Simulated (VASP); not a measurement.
## A VASP 6.6.1 single-point calculation on LuN

INCAR

```
LWAVE = .FALSE.
ISIF = 2
LCHARG = .FALSE.
LASPH = .TRUE.
GGA = PE
NBANDS = 14
LREAL = .FALSE.
PREC = Accurate
NSW = 0
SIGMA = 0.005
NELM = 120
IBRION = -1
ALGO = Normal
EDIFF = 1E-7
ENCUT = 520
ISMEAR = 1
```

KPOINTS

```
KPOINTS created by Atomic Simulation Environment
0
Gamma
10 10 10
0 0 0
```

POSCAR

```
Lu N
 1.0000000000000000
     0.0000000000000000    2.3689074902999998    2.3689074902999998
     2.2362486707999998    0.0000000000000000    2.3689074902999998
     2.2362486707999998    2.3689074902999998    0.0000000000000000
 Lu  N
   1   1
Cartesian
  0.0000000000000000  0.0000000000000000  0.0000000000000000
  2.2362486707999998  2.3689074902999998  2.3689074902999998
```

The recommended PBE PAW datasets give the neutral cell 14 valence electrons.

Command

```
mpirun -np 1 vasp_std
```

**Question.** Predict the outcome of this run.

**Answer.** It converged. Results: gap between bands v and c on the k mesh -0.31 eV (bands overlap: a metal); least direct gap on the k mesh 0.39 eV; pressure 15.6 GPa. Band v is the last that the valence electrons fill when counted band by band, and c is the next.

OSZICAR

```
N       E                     dE             d eps       ncg     rms          rms(c)
DAV:   1     0.428791334643E+02    0.42879E+02   -0.66915E+03  4170   0.120E+03
DAV:   2    -0.161848143609E+02   -0.59064E+02   -0.54427E+02  4760   0.444E+02
DAV:   3    -0.186769855231E+02   -0.24922E+01   -0.24799E+01  4092   0.776E+01
DAV:   4    -0.186890554983E+02   -0.12070E-01   -0.12066E-01  4000   0.311E+00
DAV:   5    -0.186891738250E+02   -0.11833E-03   -0.11832E-03  3812   0.239E-01    0.319E+01
DAV:   6    -0.164441784104E+02    0.22450E+01   -0.93480E+00  4592   0.327E+01    0.265E+01
DAV:   7    -0.164016854762E+02    0.42493E-01   -0.51073E-01  4302   0.770E+00    0.169E+01
DAV:   8    -0.164062986223E+02   -0.46131E-02   -0.44863E-02  4440   0.383E+00    0.290E+00
DAV:   9    -0.164055474509E+02    0.75117E-03   -0.16383E-03  4488   0.555E-01    0.389E-01
DAV:  10    -0.164056559127E+02   -0.10846E-03   -0.17861E-04  4464   0.154E-01    0.783E-02
DAV:  11    -0.164056556570E+02    0.25572E-06   -0.87598E-06  3694   0.298E-02    0.216E-02
DAV:  12    -0.164056559003E+02   -0.24324E-06   -0.20459E-06  4394   0.151E-02    0.185E-03
DAV:  13    -0.164056559513E+02   -0.51036E-07   -0.40334E-08  1848   0.274E-03
   1 F= -.16405656E+02 E0= -.16405656E+02  d E =0.581988E-37
```

Standard output (part)

```
POSCAR found type information on POSCAR LuN
 POSCAR found :  2 types and       2 ions
 LDA part: xc-table for (Slater+PW92), standard interpolation
 POSCAR, INCAR and KPOINTS ok, starting setup
 WAVECAR not read
 entering main loop
```

On sound settings PBE gives a gap of -0.31 eV on its mesh and a pressure of 15.6 GPa for the intended cell.

Cost: the VASP run behind this (2 atoms in its input) took 22 s of wall time on one MPI rank of Intel Xeon Platinum 8488C. The host was shared with other jobs, which can slow a run.
